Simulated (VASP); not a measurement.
```
AuCu3
1.0
    3.70716     0.00000     0.00000
    0.00000     3.70716     0.00000
    0.00000     0.00000     3.70716
Cu Au
3 1
Direct
  0.00000   0.50000   0.50000
  0.50000   0.00000   0.50000
  0.50000   0.50000   0.00000
  0.00000   0.00000   0.00000
```

Computed with MS2 meta-GGA, VASP's PBE PAW potentials (set 64) (plane waves; VASP 6.6.1). Settings: 520 eV cut-off, 8×8×8 Γ-centred mesh, first-order Methfessel-Paxton smearing of 0.10 eV, potentials Cu Au.

Problem. Give the energy at these volumes per atom, relative to the lowest: 11.92, 12.30, 12.68, 13.06, 13.44 Å³.

Solution. 33.2, 9.1, 0.0, 4.4, 20.8 meV/atom. A third-order Birch-Murnaghan fit gives B0 = 187 GPa and B0′ = 2.7.

Measured: a 3.750 Å (computed value off by -1.1 %), as given by Niraj K. Nepal et al., Physical Review B (2019), arXiv:1905.09348. The calculation is for a static lattice, while the measured a holds thermal and zero-point effects, which are part of the difference.

The compound is Cu3Au in the L1_2 structure. It was relaxed first.
